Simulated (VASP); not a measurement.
LaAg, 2 atoms in the cell. The structure is tetragonal, space group P4/mmm (No. 123). The conventional cell has a = 3.808 Å, b = 3.808 Å, c = 3.818 Å, α = 90.00°, β = 90.00°, γ = 90.00°. Around La (site symmetry 4/mmm) lie 8 Ag at 3.30 Å. Around Ag (site symmetry 4/mmm) lie 8 La at 3.30 Å. The cell comes from a database or a generator and needn't be the stable form of this composition.

| Quantity | Value |
| --- | --- |
| Program | VASP 6.6.1 |
| Task | single point |
| Functional | PBE |
| Potentials or basis | VASP PAW PBE potentials, release 64 (La, Ag) |
| Cutoff | 520 eV |
| k mesh | 4 × 4 × 4 |
| Occupations | gaussian, width 0.1 eV |
| Spin | no spin polarisation |
| Dipole correction | no |
| Further INCAR settings | ALGO = Fast; EDIFF = 1e-06; NBANDS = 18 |

Potentials or basis: VASP PAW PBE potentials, release 64 (La, Ag).

Command:

```bash
$ cat potpaw_PBE.64/La/POTCAR potpaw_PBE.64/Ag/POTCAR > POTCAR
$ mpirun -np 1 vasp_std > vasp.out
```

Hardware: 1 thread of Intel(R) Xeon(R) Platinum 8375C CPU @ 2.90GHz (Ice Lake), with other jobs on the host.

How long does it take, and how much memory?

Run time: 70 s on 1 thread of Intel(R) Xeon(R) Platinum 8375C CPU @ 2.90GHz (Ice Lake), with other jobs on the host, peak memory 0.17 GiB. Counts: scf iterations 34, k points 18.
